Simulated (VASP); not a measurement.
# TePd3 in VASP: further runs

Runs on TePd3. Level: PBEsol. Tasks: single point.

Program: VASP 6.6.1. These are calculated values, not measurements. Logs are shortened: lines on timing, memory, paths and dates and some standing lists are left out, and cuts for length are marked.

**1. The cell of the first run**

The structure is orthorhombic, space group Cmmm (No. 65). The conventional cell has a = 5.026 Å, b = 5.050 Å, c = 5.770 Å, α = 90.00°, β = 90.00°, γ = 90.00°. Within 3.8 Å of Te (site symmetry mmm) lie 10 Pd at 2.89 to 2.91 Å and 4 Te at 3.56 Å. Pd (site symmetry mm2) has 10 Pd at 2.86 to 3.56 Å and 4 Te at 2.90 to 2.91 Å within 3.8 Å. Within 3.8 Å of Pd (site symmetry mmm) lie 2 Te at 2.89 Å and 12 Pd at 2.89 to 3.56 Å.

**2. Single point, PBEsol (18.31 Å³/atom)**

File INCAR:

```
ALGO = Normal
EDIFF = 1E-7
ENCUT = 520
GGA = PS
ISIF = 2
ISMEAR = -1
LASPH = T
LCHARG = F
LREAL = F
LWAVE = F
NBANDS = 26
NELM = 100
PREC = Accurate
SIGMA = 0.05
```

File KPOINTS:

```
k-points
0
Gamma
  8 8 5
```

File POSCAR:

```
TePd3
1.0
    2.5129017824     -2.5252243729      0.0000000000
    2.5129017824      2.5252243729      0.0000000000
    0.0000000000      0.0000000000      5.7702807809
Te Pd
1 3
Direct
    0.0000000000      0.0000000000      0.0000000000
    0.5000000000      0.5000000000      0.2519100000
    0.0000000000      0.0000000000      0.5000000000
    0.5000000000      0.5000000000      0.7480900000
```

Potentials or basis: VASP PAW PBE potentials, release 64 (Te, Pd).

Launch:

```sh
> cat potpaw_PBE.64/Te/POTCAR potpaw_PBE.64/Pd/POTCAR > POTCAR
> mpirun -np 1 vasp_std > vasp.out
```

OUTCAR:

```text
EDIFF = 1E-7
   ENCUT = 520
   GGA = PS
   ISIF = 2
   ISMEAR = -1
   LASPH = T
   LREAL = F
   NELM = 100
   PREC = Accurate

 ion  position               nearest neighbor table
   1  0.000  0.000  0.000-   3 2.89   3 2.89   4 2.90   2 2.90   2 2.90   4 2.90   2 2.91   4 2.91
                             2 2.91   4 2.91
   2  0.500  0.500  0.252-   4 2.86   3 2.89   3 2.89   3 2.90   3 2.90   1 2.90   1 2.90   4 2.91
                             1 2.91   1 2.91
   3  0.000  0.000  0.500-   1 2.89   1 2.89   4 2.89   2 2.89   2 2.89   4 2.89   2 2.90   4 2.90
                             2 2.90   4 2.90
   4  0.500  0.500  0.748-   2 2.86   3 2.89   3 2.89   3 2.90   3 2.90   1 2.90   1 2.90   2 2.91
                             1 2.91   1 2.91

  LATTYP: Found a base centered orthorhombic cell.
 ALAT       =     5.0258035648
 B/A-ratio  =     1.0049037295
 C/A-ratio  =     1.1481309817

  Lattice vectors:

 A1 = (   2.5129017824,  -2.5252243729,   0.0000000000)
 A2 = (   2.5129017824,   2.5252243729,   0.0000000000)
 A3 = (   0.0000000000,   0.0000000000,   5.7702807809)

Analysis of symmetry for initial positions (statically):
=====================================================================
 Subroutine PRICEL returns:
 Original cell was already a primitive cell.

 Routine SETGRP: Setting up the symmetry group for a
 base centered orthorhombic supercell.

 Subroutine GETGRP returns: Found  8 space group operations
 (whereof  8 operations were pure point group operations)
 out of a pool of  8 trial point group operations.

The static configuration has the point symmetry D_2h.

Analysis of symmetry for dynamics (positions and initial velocities):
=====================================================================
 Subroutine PRICEL returns:
 Original cell was already a primitive cell.

 Routine SETGRP: Setting up the symmetry group for a
 base centered orthorhombic supercell.

 Subroutine GETGRP returns: Found  8 space group operations
 (whereof  8 operations were pure point group operations)
 out of a pool of  8 trial point group operations.

The dynamic configuration has the point symmetry D_2h.

 Subroutine INISYM returns: Found  8 space group operations
 (whereof  8 operations are pure point group operations),
 and found     1 'primitive' translations

----------------------------------------------------------------------------------------

                                     Primitive cell

  volume of cell :      73.2323

  direct lattice vectors                    reciprocal lattice vectors
     2.512901782 -2.525224373  0.000000000     0.198973157 -0.198002207  0.000000000
     2.512901782  2.525224373  0.000000000     0.198973157  0.198002207  0.000000000
     0.000000000  0.000000000  5.770280781     0.000000000  0.000000000  0.173301792

  length of vectors
     3.562503825  3.562503825  5.770280781     0.280704812  0.280704812  0.173301792

  position of ions in fractional coordinates (direct lattice)
     0.000000000  0.000000000  0.000000000
     0.500000000  0.500000000  0.251910000
     0.000000000  0.000000000  0.500000000
     0.500000000  0.500000000  0.748090000

  ion indices of the primitive-cell ions
   primitive index   ion index
                 1           1
                 2           2
                 3           3
                 4           4

----------------------------------------------------------------------------------------

 KPOINTS: k-points

Automatic generation of k-mesh.
 Grid dimensions read from file:
 generate k-points for:    8    8    5

 Generating k-lattice:

  Cartesian coordinates                     Fractional coordinates (reciprocal lattice)
     0.024871645 -0.024750276  0.000000000     0.125000000  0.000000000  0.000000000
     0.024871645  0.024750276  0.000000000     0.000000000  0.125000000  0.000000000
     0.000000000  0.000000000  0.034660358     0.000000000  0.000000000  0.200000000

  Length of vectors
     0.035088101  0.035088101  0.034660358

  Shift w.r.t. Gamma in fractional coordinates (k-lattice)
     0.000000000  0.000000000  0.000000000

 Subroutine IBZKPT returns following result:
 ===========================================

 Found     63 irreducible k-points:

 Following reciprocal coordinates:
            Coordinates               Weight
  0.000000  0.000000  0.000000      1.000000
  0.125000 -0.000000  0.000000      4.000000
  0.250000 -0.000000  0.000000      4.000000
  0.375000  0.000000  0.000000      4.000000
  0.500000 -0.000000  0.000000      2.000000
  0.125000  0.125000  0.000000      2.000000
[... 16 lines left out ...]
  0.125000 -0.000000  0.200000      8.000000
  0.250000 -0.000000  0.200000      8.000000
 [... further k-points ...]
   k-points           NKPTS =     63   k-points in BZ     NKDIM =     63   number of bands    NBANDS=     26
   number of dos      NEDOS =    301   number of ions     NIONS =      4
   total plane-waves  NPLWV =  37632
   dimension x,y,z NGX =    28 NGY =   28 NGZ =   48
   dimension x,y,z NGXF=    56 NGYF=   56 NGZF=   96
   ions per type =               1   3
   NGX,Y,Z   is equivalent  to a cutoff of  13.07, 13.07, 13.83 a.u.
   NGXF,Y,Z  is equivalent  to a cutoff of  26.13, 26.13, 27.66 a.u.
 SYSTEM =  unknown system
   PREC   = accura    normal or accurate (medium, high low for compatibility)
   ISTART =      0    job   : 0-new  1-cont  2-samecut
   ICHARG =      2    charge: 1-file 2-atom 10-const
   ISPIN  =      1    spin polarized calculation?
   LNONCOLLINEAR =      F non collinear calculations
   LSORBIT =      F    spin-orbit coupling
   LASPH  =      T    aspherical Exc in radial PAW
   ENCUT  =  520.0 eV  38.22 Ry    6.18 a.u.   6.62  6.62 10.73*2*pi/ulx,y,z
   NELM   =    100;   NELMIN=  2; NELMDL= -5     # of ELM steps
   EDIFF  = 0.1E-06   stopping-criterion for ELM
   LREAL  =      F    real-space projection
   EDIFFG = 0.1E-05   stopping-criterion for IOM
   NSW    =      0    number of steps for IOM
   IBRION =     -1    ionic relax: 0-MD 1-quasi-New 2-CG
   NFREE  =      0    steps in history (QN), initial steepest desc. (CG)
   ISIF   =      2    stress and relaxation
   ISYM   =      2    0-nonsym 1-usesym 2-fastsym
   POTIM  = 0.5000    time-step for ionic-motion
   TEBEG  =    0.0;   TEEND  =   0.0 temperature during run
   PSTRESS=    0.0 pullay stress
   NELECT =      36.0000    total number of electrons
   NUPDOWN=      -1.0000    fix difference up-down
   EMIN   =  10.00;   EMAX   =-10.00  energy-range for DOS
   EFERMI =   0.00;   METHOD = LEGACY
   ISMEAR =    -1;   SIGMA  =   0.05  broadening in eV -4-tet -1-fermi 0-gaus
   EFERMI_NEDOS =   21; number of points for ismear=-14 and -15
   IALGO  =     38    algorithm
   IMIX   =      4    mixing-type and parameters
     AMIX     =   0.40;   BMIX     =  1.00
     AMIX_MAG =   1.60;   BMIX_MAG =  1.00
  volume/ion in A,a.u.               =      18.31       123.55
  Fermi-wavevector in a.u.,A,eV,Ry     =   1.292037  2.441595 22.713006  1.669359
  Thomas-Fermi vector in A             =   2.423770
   LORBIT       =      0    0 simple, 1 ext, 2 COOP (PROOUT), +10 PAW based schemes
   GGA     = PS    functional components
   LHFCALC =     F    Hartree Fock is set to
   AEXX    =    0.0000 exact exchange contribution
   IVDW    =     0    specifies the selected vdW correction
   LEPSILON=     F    determine dielectric tensor
   LRPA    =     F    only Hartree local field effects (RPA)
 non-spin polarized calculation
  energy-cutoff  :      520.00
  volume of cell :       73.23
 maximum number of plane-waves:      2005
 NGX is ok and might be reduce to    28
   NGX = 13   NGY = 13   NGZ = 21

 number of electron      35.9999989 magnetization

 Free energy of the ion-electron system (eV)
  ---------------------------------------------------
  ext. energy  EPLUGINS =         0.00000000
  ---------------------------------------------------
  free energy    TOTEN  =       -21.87137198 eV

  energy without entropy =      -21.85152649  energy(sigma->0) =      -21.86144924

 E-fermi :   8.9317     XC(G=0): -12.1184

 val. band max:        8.9070356703   @ k =   0.3750   0.3750   0.4000
 cond. band min:       8.9391541310   @ k =   0.5000   0.3750   0.4000
 fundamental gap:      0.0321184607
 Fermi energy:         8.9316903654

 k-point     1 :       0.0000    0.0000    0.0000
  band No.  band energies     occupation
      1      -4.3490      2.00000
      2       3.1793      2.00000
      3       4.5774      2.00000
      4       4.9393      2.00000
      5       5.3306      2.00000
      6       5.3350      2.00000
[... 18 lines left out ...]
     25      18.3754      0.00000
     26      18.5976      0.00000

 k-point     2 :       0.1250   -0.0000    0.0000
  band No.  band energies     occupation
      1      -4.2224      2.00000
      2       3.3356      2.00000
      3       4.2722      2.00000
      4       4.9513      2.00000
      5       5.1908      2.00000
      6       5.2504      2.00000
[... 18 lines left out ...]
     25      17.7101      0.00000
     26      18.1025      0.00000

 k-point     3 :       0.2500   -0.0000    0.0000
  band No.  band energies     occupation
      1      -3.8801      2.00000
      2       3.4749      2.00000
      3       3.7732      2.00000
      4       5.0467      2.00000
      5       5.1445      2.00000
      6       5.2150      2.00000
[... 18 lines left out ...]
     25      17.5596      0.00000
     26      17.8708      0.00000

 k-point     4 :       0.3750    0.0000    0.0000
  band No.  band energies     occupation
      1      -3.4633      2.00000
      2       2.5745      2.00000
      3       4.3969      2.00000
      4       4.9455      2.00000
      5       5.1931      2.00000
      6       5.3527      2.00000
[... 18 lines left out ...]
     25      17.6739      0.00000
     26      18.0260      0.00000

 k-point     5 :       0.5000   -0.0000    0.0000
  band No.  band energies     occupation
      1      -3.2569      2.00000
      2       2.1630      2.00000
      3       4.8652      2.00000
      4       5.0163      2.00000
      5       5.1230      2.00000
      6       5.4135      2.00000
[... 18 lines left out ...]
     25      17.5027      0.00000
     26      17.6608      0.00000

 k-point     6 :       0.1250    0.1250    0.0000
  band No.  band energies     occupation
      1      -4.0975      2.00000
      2       3.4896      2.00000
      3       4.2615      2.00000
      4       4.7180      2.00000
      5       5.2054      2.00000
      6       5.3145      2.00000
[... 427 lines left out ...]
 k-point    21 :       0.5000    0.5000    0.0000
  band No.  band energies     occupation
      1      -2.4344      2.00000
      2       3.1027      2.00000
      3       3.1044      2.00000
      4       4.2043      2.00000
      5       4.7253      2.00000
      6       6.1372      2.00000
[... 18 lines left out ...]
     25      14.2501      0.00000
     26      15.0310      0.00000

 k-point    22 :       0.0000    0.0000    0.2000
  band No.  band energies     occupation
      1      -4.3065      2.00000
      2       2.6725      2.00000
      3       4.7472      2.00000
      4       4.9985      2.00000
      5       5.4182      2.00000
      6       5.4637      2.00000
[... 18 lines left out ...]
     25      16.7477      0.00000
     26      18.8484      0.00000

 k-point    23 :       0.1250   -0.0000    0.2000
  band No.  band energies     occupation
      1      -4.1809      2.00000
      2       2.8421      2.00000
      3       4.4648      2.00000
      4       5.0120      2.00000
      5       5.3333      2.00000
      6       5.3625      2.00000
[... 18 lines left out ...]
     25      16.9399      0.00000
     26      18.3386      0.00000

 k-point    24 :       0.2500   -0.0000    0.2000
  band No.  band energies     occupation
      1      -3.8414      2.00000
      2       3.3008      2.00000
      3       3.6107      2.00000
      4       5.0906      2.00000
      5       5.2013      2.00000
      6       5.3542      2.00000
[... 18 lines left out ...]
     25      17.3687      0.00000
     26      18.0080      0.00000

 [... further k-points ...]
[... 5 lines left out ...]
  --------------------------------------------------------------------------------------
  -------------------------------------------------------------------------------------
  Total       -5.1465762     -5.2945437     -6.3793409      0.0000000      0.0000000      0.0000000
  in kB     -112.5969334   -115.8341697   -139.5673913      0.0000000      0.0000000      0.0000000
  external PRESSURE =    -122.6661648 kB  Pullay stress =       0.0000000 kB

 VOLUME and BASIS-vectors are now :
 -----------------------------------------------------------------------------
  energy-cutoff  :      520.00
  volume of cell :       73.23
      direct lattice vectors                 reciprocal lattice vectors
     2.512901782 -2.525224373  0.000000000     0.198973157 -0.198002207  0.000000000
     2.512901782  2.525224373  0.000000000     0.198973157  0.198002207  0.000000000
     0.000000000  0.000000000  5.770280781     0.000000000  0.000000000  0.173301792

 POSITION                                       TOTAL-FORCE (eV/Angst)
 -----------------------------------------------------------------------------------
      0.00000      0.00000      0.00000        -0.000000     -0.000000      0.000000
      2.51290      0.00000      1.45359         0.000000      0.000000      0.031747
      0.00000      0.00000      2.88514         0.000000      0.000000      0.000000
      2.51290      0.00000      4.31669        -0.000000      0.000000     -0.031747
 -----------------------------------------------------------------------------------
    total drift:                                0.000000      0.000000      0.000000

  FREE ENERGIE OF THE ION-ELECTRON SYSTEM (eV)
  ---------------------------------------------------
  free  energy   TOTEN  =       -21.8713719784 eV

  energy  without entropy=      -21.8515264933  energy(sigma->0) =      -21.86144924
```

Wall time 3.3 min (1 thread of Intel Xeon 8259CL, shared host); peak memory 0.26 GiB.

Results:

- Free energy: -21.8714 eV
- Pressure: -12.3 GPa
- Largest force: 0.032 eV/Å
- Band gap on the k mesh: zero (bands 18 and 19 overlap by 1.77 eV)

Forces in eV/Å, atoms in the order of the input:
```
Te   0.000  0.000  0.000
Pd   0.000  0.000  0.032
Pd   0.000  0.000  0.000
Pd   0.000  0.000 -0.032
```

Levels at points of the mesh, in eV from the Fermi level:
| k point | band 14 | band 15 | band 16 | band 17 | band 18 | band 19 | band 20 | band 21 | band 22 | band 23 |
| --- | --- | --- | --- | --- | --- | --- | --- | --- | --- | --- |
| (0.00, 0.00, 0.00) | -1.28 | -1.15 | -1.14 | -0.55 | 0.08 | 0.10 | 0.11 | 3.89 | 6.45 | 6.80 |
| (0.50, 0.00, 0.00) | -1.45 | -1.20 | -1.03 | -0.52 | -0.48 | 0.20 | 1.92 | 1.94 | 4.22 | 6.83 |
| (0.50, 0.50, 0.00) | -1.44 | -1.44 | -1.38 | -0.91 | -0.86 | 1.00 | 1.07 | 4.80 | 5.15 | 5.19 |

Caveat: the cell stands under tension; the PAW data sets were made with another functional, which shifts forces and pressure a little; spin-orbit coupling is left out, which moves the levels of the heavy elements.

**3. Single point, PBEsol (18.66 Å³/atom)**

This run uses another cell than the first one, of 18.66 Å³/atom.

File INCAR:

```
PREC = Accurate ; ENCUT = 520
EDIFF = 1E-6 ; ISMEAR = -1
SIGMA = 0.05 ; LREAL = False
LASPH = True ; NELM = 60
ALGO = Normal ; ISIF = 2
LWAVE = False ; LCHARG = True
GGA = PS ; LELF = True
LVHAR = True ; NBANDS = 26
```

File KPOINTS:

```
regular mesh
0
Gamma
  8 8 5
```

File POSCAR:

```
TePd3
1.0
    2.5289079578     -2.5413090382      0.0000000000
    2.5289079578      2.5413090382      0.0000000000
    0.0000000000      0.0000000000      5.8070351526
Te Pd
1 3
Direct
    0.0000000000      0.0000000000      0.0000000000
    0.5000000000      0.5000000000      0.2519100000
    0.0000000000      0.0000000000      0.5000000000
    0.5000000000      0.5000000000      0.7480900000
```

Potentials or basis: VASP PAW PBE potentials, release 64 (Te, Pd).

Launch:

```sh
> cat potpaw_PBE.64/Te/POTCAR potpaw_PBE.64/Pd/POTCAR > POTCAR
> mpirun -np 1 vasp_std > vasp.out
```

Run time: 2.7 min. Hardware: 1 thread of Intel Xeon 8259CL, shared host; peak memory 0.25 GiB.

The run converged. Its results:

| Item | Value |
| --- | --- |
| Free energy | -21.7569 eV |
| Pressure | -13.9 GPa |
| Largest force | 0.019 eV/Å |
| Band gap on the k mesh | zero (bands 18 and 19 overlap by 1.70 eV) |

Forces on the atoms (eV/Å):
```
Te   0.000  0.000  0.000
Pd   0.000  0.000  0.019
Pd   0.000  0.000  0.000
Pd   0.000  0.000 -0.019
```

Stress tensor (GPa, compression positive):
```
-12.82   0.00   0.00
  0.00 -13.09   0.00
  0.00   0.00 -15.67
```

Levels at points of the mesh, in eV from the Fermi level:
| k point | band 16 | band 17 | band 18 | band 19 | band 20 | band 21 |
| --- | --- | --- | --- | --- | --- | --- |
| (0.00, 0.00, 0.00) | -1.11 | -0.53 | 0.07 | 0.10 | 0.10 | 3.79 |
| (0.50, 0.00, 0.00) | -0.99 | -0.50 | -0.47 | 0.23 | 1.85 | 1.89 |
| (0.50, 0.50, 0.00) | -1.34 | -0.88 | -0.83 | 1.01 | 1.03 | 4.72 |

Caveat: the cell stands under tension; the PAW data sets were made with another functional, which shifts forces and pressure a little; spin-orbit coupling is left out, which moves the levels of the heavy elements.

**4. Single point, PBEsol (atoms moved at random)**

File INCAR:

```
SYSTEM = TePd3
PREC = Accurate
ENCUT = 520
EDIFF = 1E-6
ISMEAR = -1
SIGMA = 0.05
LREAL = .False.
LASPH = .True.
NELM = 80
ALGO = Fast
ISIF = 2
LWAVE = .False.
LCHARG = .False.
GGA = PS
NBANDS = 26
```

File KPOINTS:

```
Automatic mesh
0
Gamma
  8 8 5
  0 0 0
```

File POSCAR:

```
TePd3
1.0
    2.4802630000     -2.4924255387      0.0000000000
    2.4802630000      2.4924255387      0.0000000000
    0.0000000000      0.0000000000      5.6953335863
Te Pd
1 3
Direct
   -0.0035520000     -0.0042700000     -0.0025650000
    0.4969370000      0.5115440000      0.2486340000
   -0.0035940000     -0.0008680000      0.4921010000
    0.5035920000      0.4944950000      0.7398300000
```

Launch:

```sh
> cat potpaw_PBE.64/Te/POTCAR potpaw_PBE.64/Pd/POTCAR > POTCAR
> mpirun -np 1 vasp_std > vasp.out
```

Wall time 6.9 min (1 thread of Intel Xeon 8259CL, shared host); peak memory 0.38 GiB.

Results (log left out):

- Free energy: -22.0468 eV
- Pressure: -8.2 GPa
- Largest force: 0.182 eV/Å
- Band gap on the k mesh: zero (bands 18 and 19 overlap by 1.93 eV)

Forces on the atoms (eV/Å):
```
Te   0.045  0.013 -0.067
Pd  -0.115 -0.093 -0.107
Pd   0.100  0.013  0.072
Pd  -0.029  0.067  0.101
```

Stress tensor (GPa, compression positive):
```
-7.33 -0.01  0.14
-0.01 -7.75  0.32
 0.14  0.32 -9.66
```

Levels at points of the mesh, in eV from the Fermi level:
```csv
k point,band 15,band 16,band 17,band 18,band 19,band 20,band 21,band 22
"(0.00, 0.00, 0.00)",-1.24,-1.22,-0.54,0.03,0.12,0.15,4.12,6.42
"(0.50, 0.00, 0.00)",-1.28,-1.09,-0.52,-0.49,0.12,1.98,2.09,4.31
"(0.00, 0.50, 0.00)",-1.27,-1.09,-0.52,-0.48,0.12,2.01,2.07,4.31
"(0.50, 0.50, 0.00)",-1.56,-1.45,-0.98,-0.90,0.98,1.13,4.99,5.26
```

Caveat: the cell differs from its parent crystal (atoms moved at random); the cell stands under tension; the PAW data sets were made with another functional, which shifts forces and pressure a little; spin-orbit coupling is left out, which moves the levels of the heavy elements.

**5. Overview**

```csv
cell,gap on the mesh (eV),pressure (GPa),largest force (eV/Å)
"a = 3.563, b = 3.563, c = 5.770 Å, angles 90.0, 90.0, 90.3°, 4 atoms, atomic positions A",none,-12.3,0.03
"a = 3.585, b = 3.585, c = 5.807 Å, angles 90.0, 90.0, 90.3°, 4 atoms, atomic positions A",none,-13.9,0.02
"a = 3.516, b = 3.516, c = 5.695 Å, angles 90.0, 90.0, 90.3°, 4 atoms, atomic positions B",none,-8.2,0.18
```

Alike in all rows: task single point; level PBEsol; potentials or basis VASP PAW PBE potentials, release 64 (Te, Pd); no spin polarisation; k mesh 8 × 8 × 5; cutoff (eV) 520; smearing fermi-dirac 0.05 eV.

Caveats: the cell stands under tension; the PAW data sets were made with another functional, which shifts forces and pressure a little; spin-orbit coupling is left out, which moves the levels of the heavy elements.

Total energies depend on the potentials used, so only differences within one code and one set of settings carry meaning.

The gap in the log of VASP goes by the Fermi energy; the results here count the filled bands.